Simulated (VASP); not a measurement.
# Ca2AsI (R-3m) in VASP: notebook, part 2 of 2

VASP 6.6.1. The steps go on from the part before.

## (4) Single point, r2SCAN (strain -0.030 along x and y, +0.000 along z, atoms carried along)

POSCAR reads:

```
Ca2AsI
1.0
    2.1325442229      1.2312249811      7.4300000000
   -2.1325442229      1.2312249811      7.4300000000
    0.0000000000     -2.4624499622      7.4300000000
Ca As I
2 1 1
Direct
    0.2313000000      0.2313000000      0.2313000000
    0.7687000000      0.7687000000      0.7687000000
    0.5000000000      0.5000000000      0.5000000000
    0.0000000000      0.0000000000      0.0000000000
```

INCAR.step1 reads:

```
SYSTEM = Ca2AsI
PREC = Accurate ; ENCUT = 520
ISMEAR = 0 ; SIGMA = 0.05
LREAL = .False. ; LASPH = .True.
NELM = 60 ; NBANDS = 24
GGA = PE ; ALGO = Normal
EDIFF = 1E-4 ; LWAVE = .True.
LCHARG = .False.
```

INCAR.step2 reads:

```
SYSTEM = Ca2AsI
PREC = Accurate ; ENCUT = 520
EDIFF = 1E-6 ; ISMEAR = 0
SIGMA = 0.05 ; LREAL = .False.
LASPH = .True. ; NELM = 60
ALGO = Normal ; ISIF = 2
LWAVE = .False. ; LCHARG = .False.
METAGGA = R2SCAN ; LMIXTAU = .True.
NBANDS = 24 ; ISTART = 1
```

KPOINTS reads:

```
regular mesh
0
Gamma
  6 6 6
  0 0 0
```

Run with:

```bash
> cat potpaw_PBE.64/Ca_sv/POTCAR potpaw_PBE.64/As/POTCAR potpaw_PBE.64/I/POTCAR > POTCAR
> cp INCAR.step1 INCAR
> mpirun -np 1 vasp_std > vasp.out
> cp INCAR.step2 INCAR
> mpirun -np 1 vasp_std > vasp.out
```

Run time: 7.8 min. Hardware: 1 thread of Intel Xeon 6975P-C (Granite Rapids), shared host; peak memory 0.58 GiB.

The run converged. Its results:

- Free energy: -59.8265 eV
- Pressure: 2.8 GPa
- Largest force: 0.215 eV/Å
- Band gap on the k mesh: 1.73 eV, indirect (least direct gap 2.06 eV)

Forces in eV/Å, atoms in the order of the input:
```
Ca   0.000  0.000  0.215
Ca   0.000  0.000 -0.215
As   0.000  0.000  0.000
I    0.000  0.000  0.000
```

Stress tensor (GPa, compression positive):
```
3.27 0.00 0.00
0.00 3.27 0.00
0.00 0.00 1.81
```

Levels at points of the mesh, in eV from the valence-band top:
| k point | band 14 | band 15 | band 16 | band 17 | band 18 | band 19 |
| --- | --- | --- | --- | --- | --- | --- |
| (0.00, 0.00, 0.00) | -0.73 | 0.00 | 0.00 | 3.04 | 3.39 | 3.43 |
| (0.50, 0.00, 0.00) | -2.18 | -0.89 | -0.34 | 2.45 | 3.38 | 4.05 |
| (0.50, 0.50, 0.00) | -1.78 | -0.58 | -0.33 | 1.73 | 3.19 | 3.53 |
| (0.50, 0.50, 0.50) | -1.78 | -0.17 | -0.17 | 3.07 | 3.74 | 3.74 |

Caveat: the PAW data sets were made with another functional, which shifts forces and pressure a little; spin-orbit coupling is left out, which moves the levels of the heavy elements. A k mesh can miss the band edges.

## (5) Single point, r2SCAN (strain -0.015 along x and y, -0.030 along z, atoms carried along)

POSCAR reads:

```
Ca2AsI
1.0
    2.1655217108      1.2502645427      7.2071000000
   -2.1655217108      1.2502645427      7.2071000000
    0.0000000000     -2.5005290854      7.2071000000
Ca As I
2 1 1
Direct
    0.2313000000      0.2313000000      0.2313000000
    0.7687000000      0.7687000000      0.7687000000
    0.5000000000      0.5000000000      0.5000000000
    0.0000000000      0.0000000000      0.0000000000
```

INCAR.step1 reads:

```
SYSTEM = Ca2AsI
PREC = Accurate
ENCUT = 520
ISMEAR = 0
SIGMA = 0.05
LREAL = .FALSE.
LASPH = .TRUE.
NELM = 100
NBANDS = 24
GGA = PE
ALGO = Normal
EDIFF = 1E-4
LWAVE = .TRUE.
LCHARG = .FALSE.
```

INCAR.step2 reads:

```
SYSTEM = Ca2AsI
PREC = Accurate
ENCUT = 520
EDIFF = 1E-6
ISMEAR = 0
SIGMA = 0.05
LREAL = .FALSE.
LASPH = .TRUE.
NELM = 100
ALGO = Normal
ISIF = 2
LWAVE = .FALSE.
LCHARG = .TRUE.
METAGGA = R2SCAN
LMIXTAU = .TRUE.
LELF = .TRUE.
LVHAR = .TRUE.
NBANDS = 24
ISTART = 1
```

KPOINTS reads:

```
regular mesh
0
G
  6 6 6
  0 0 0
```

Potentials or basis: VASP PAW PBE potentials, release 64 (Ca_sv, As, I).

Run with:

```bash
> cat potpaw_PBE.64/Ca_sv/POTCAR potpaw_PBE.64/As/POTCAR potpaw_PBE.64/I/POTCAR > POTCAR
> cp INCAR.step1 INCAR
> mpirun -np 1 vasp_std > vasp.out
> cp INCAR.step2 INCAR
> mpirun -np 1 vasp_std > vasp.out
```

OUTCAR:

```text
SYSTEM = Ca2AsI
   PREC = Accurate
   ENCUT = 520
   EDIFF = 1E-6
   ISMEAR = 0
   LREAL = .FALSE.
   LASPH = .TRUE.
   NELM = 100
   ISIF = 2
   METAGGA = R2SCAN
   ISTART = 1

 ion  position               nearest neighbor table
   1  0.231  0.231  0.231-   3 2.86   3 2.86   3 2.86   4 3.33   4 3.33   4 3.33
   2  0.769  0.769  0.769-   3 2.86   3 2.86   3 2.86   4 3.33   4 3.33   4 3.33
   3  0.500  0.500  0.500-   1 2.86   1 2.86   2 2.86   2 2.86   1 2.86   2 2.86
   4  0.000  0.000  0.000-   2 3.33   2 3.33   1 3.33   1 3.33   2 3.33   1 3.33
[... 844 lines left out ...]
     24       9.0948      0.00000

 [... further k-points ...]
[... 5 lines left out ...]
  --------------------------------------------------------------------------------------
  -------------------------------------------------------------------------------------
  Total        1.7706439      1.7706439      2.2181888      0.0000000      0.0000000      0.0000000
  in kB       24.2306779     24.2306779     30.3551816      0.0000000      0.0000000      0.0000000
  external PRESSURE =      26.2721791 kB  Pullay stress =       0.0000000 kB

 VOLUME and BASIS-vectors are now :
 -----------------------------------------------------------------------------
  energy-cutoff  :      520.00
  volume of cell :      117.08
      direct lattice vectors                 reciprocal lattice vectors
     2.165521711  1.250264543  7.207100000     0.230891243  0.133305121  0.046250688
    -2.165521711  1.250264543  7.207100000    -0.230891243  0.133305121  0.046250688
     0.000000000 -2.500529085  7.207100000     0.000000000 -0.266610243  0.046250688

 POSITION                                       TOTAL-FORCE (eV/Angst)
 -----------------------------------------------------------------------------------
      0.00000      0.00000      5.00101        -0.000000      0.000000      0.262304
      0.00000      0.00000     16.62029        -0.000000      0.000000     -0.262304
      0.00000      0.00000     10.81065         0.000000     -0.000000      0.000000
      0.00000      0.00000      0.00000        -0.000000      0.000000      0.000000
 -----------------------------------------------------------------------------------
    total drift:                                0.000000     -0.000000      0.000000

  FREE ENERGIE OF THE ION-ELECTRON SYSTEM (eV)
  ---------------------------------------------------
  free  energy   TOTEN  =       -59.8359930804 eV

  energy  without entropy=      -59.8359930804  energy(sigma->0) =      -59.83599308
```

OUTCAR.step1:

```text
SYSTEM = Ca2AsI
   PREC = Accurate
   ENCUT = 520
   ISMEAR = 0
   LREAL = .FALSE.
   LASPH = .TRUE.
[... 879 lines left out ...]
      0.00000      0.00000     16.62029         0.000000      0.000000     -0.246176
      0.00000      0.00000     10.81065         0.000000     -0.000000     -0.000000
      0.00000      0.00000      0.00000         0.000000     -0.000000     -0.000000
 -----------------------------------------------------------------------------------
    total drift:                                0.000000     -0.000000      0.000000

  FREE ENERGIE OF THE ION-ELECTRON SYSTEM (eV)
  ---------------------------------------------------
  free  energy   TOTEN  =       -15.6141174321 eV

  energy  without entropy=      -15.6141174321  energy(sigma->0) =      -15.61411743
```

OSZICAR.step1:

```text
N       E                     dE             d eps       ncg     rms          rms(c)
DAV:   1     0.252112369945E+03    0.25211E+03   -0.14576E+04  1536   0.119E+03
DAV:   2     0.690140638573E+00   -0.25142E+03   -0.24143E+03  1760   0.327E+02
DAV:   3    -0.156186704467E+02   -0.16309E+02   -0.16114E+02  2592   0.683E+01
DAV:   4    -0.167961651971E+02   -0.11775E+01   -0.11740E+01  2496   0.154E+01
DAV:   5    -0.168326184569E+02   -0.36453E-01   -0.36452E-01  2216   0.205E+00    0.604E+00
DAV:   6    -0.158768307545E+02    0.95579E+00   -0.13967E+00  1920   0.589E+00    0.351E+00
DAV:   7    -0.156236839067E+02    0.25315E+00   -0.14346E+00  1968   0.536E+00    0.124E+00
DAV:   8    -0.156174556414E+02    0.62283E-02   -0.27941E-01  2040   0.252E+00    0.652E-01
DAV:   9    -0.156142463193E+02    0.32093E-02   -0.22957E-02  2280   0.757E-01    0.464E-01
DAV:  10    -0.156143399387E+02   -0.93619E-04   -0.73173E-03  2040   0.451E-01    0.177E-01
DAV:  11    -0.156141246852E+02    0.21525E-03   -0.62972E-04  2024   0.154E-01    0.104E-01
DAV:  12    -0.156141174321E+02    0.72532E-05   -0.49495E-04  1800   0.907E-02
   1 F= -.15614117E+02 E0= -.15614117E+02  d E =-.235010E-19
```

It took 9.9 min on 1 thread of Intel Xeon 6975P-C (Granite Rapids), shared host; peak memory 0.57 GiB.

What came out:

```yaml
Free_energy: -59.8360 eV
Pressure: 2.6 GPa
Largest_force: 0.262 eV/Å
Band_gap_on_the_k_mesh: 1.83 eV, indirect (least direct gap 2.14 eV)
```

Forces in eV/Å, atoms in the order of the input:
```
Ca   0.000  0.000  0.262
Ca   0.000  0.000 -0.262
As   0.000  0.000  0.000
I    0.000  0.000  0.000
```

Stress tensor (GPa, compression positive):
```
2.42 0.00 0.00
0.00 2.42 0.00
0.00 0.00 3.04
```

Caveat: the PAW data sets were made with another functional, which shifts forces and pressure a little; spin-orbit coupling is left out, which moves the levels of the heavy elements. A k mesh can miss the band edges.

## (6) Summary

```csv
cell,gap on the mesh (eV),pressure (GPa),largest force (eV/Å)
"strain -0.030 along x and y, -0.030 along z, atoms carried along",1.75,4.3,0.39
"strain -0.030 along x and y, -0.015 along z, atoms carried along",1.74,3.5,0.30
"strain -0.030 along x and y, +0.000 along z, atoms carried along",1.73,2.8,0.22
"strain -0.015 along x and y, -0.030 along z, atoms carried along",1.83,2.6,0.26
```

Alike in all rows: task single point; level r2SCAN; potentials or basis VASP PAW PBE potentials, release 64 (Ca_sv, As, I); no spin polarisation; k mesh 6 × 6 × 6; cutoff (eV) 520; smearing gaussian 0.05 eV.

Caveats: the PAW data sets were made with another functional, which shifts forces and pressure a little; spin-orbit coupling is left out, which moves the levels of the heavy elements.

Total energies depend on the potentials used, so only differences within one code and one set of settings carry meaning.
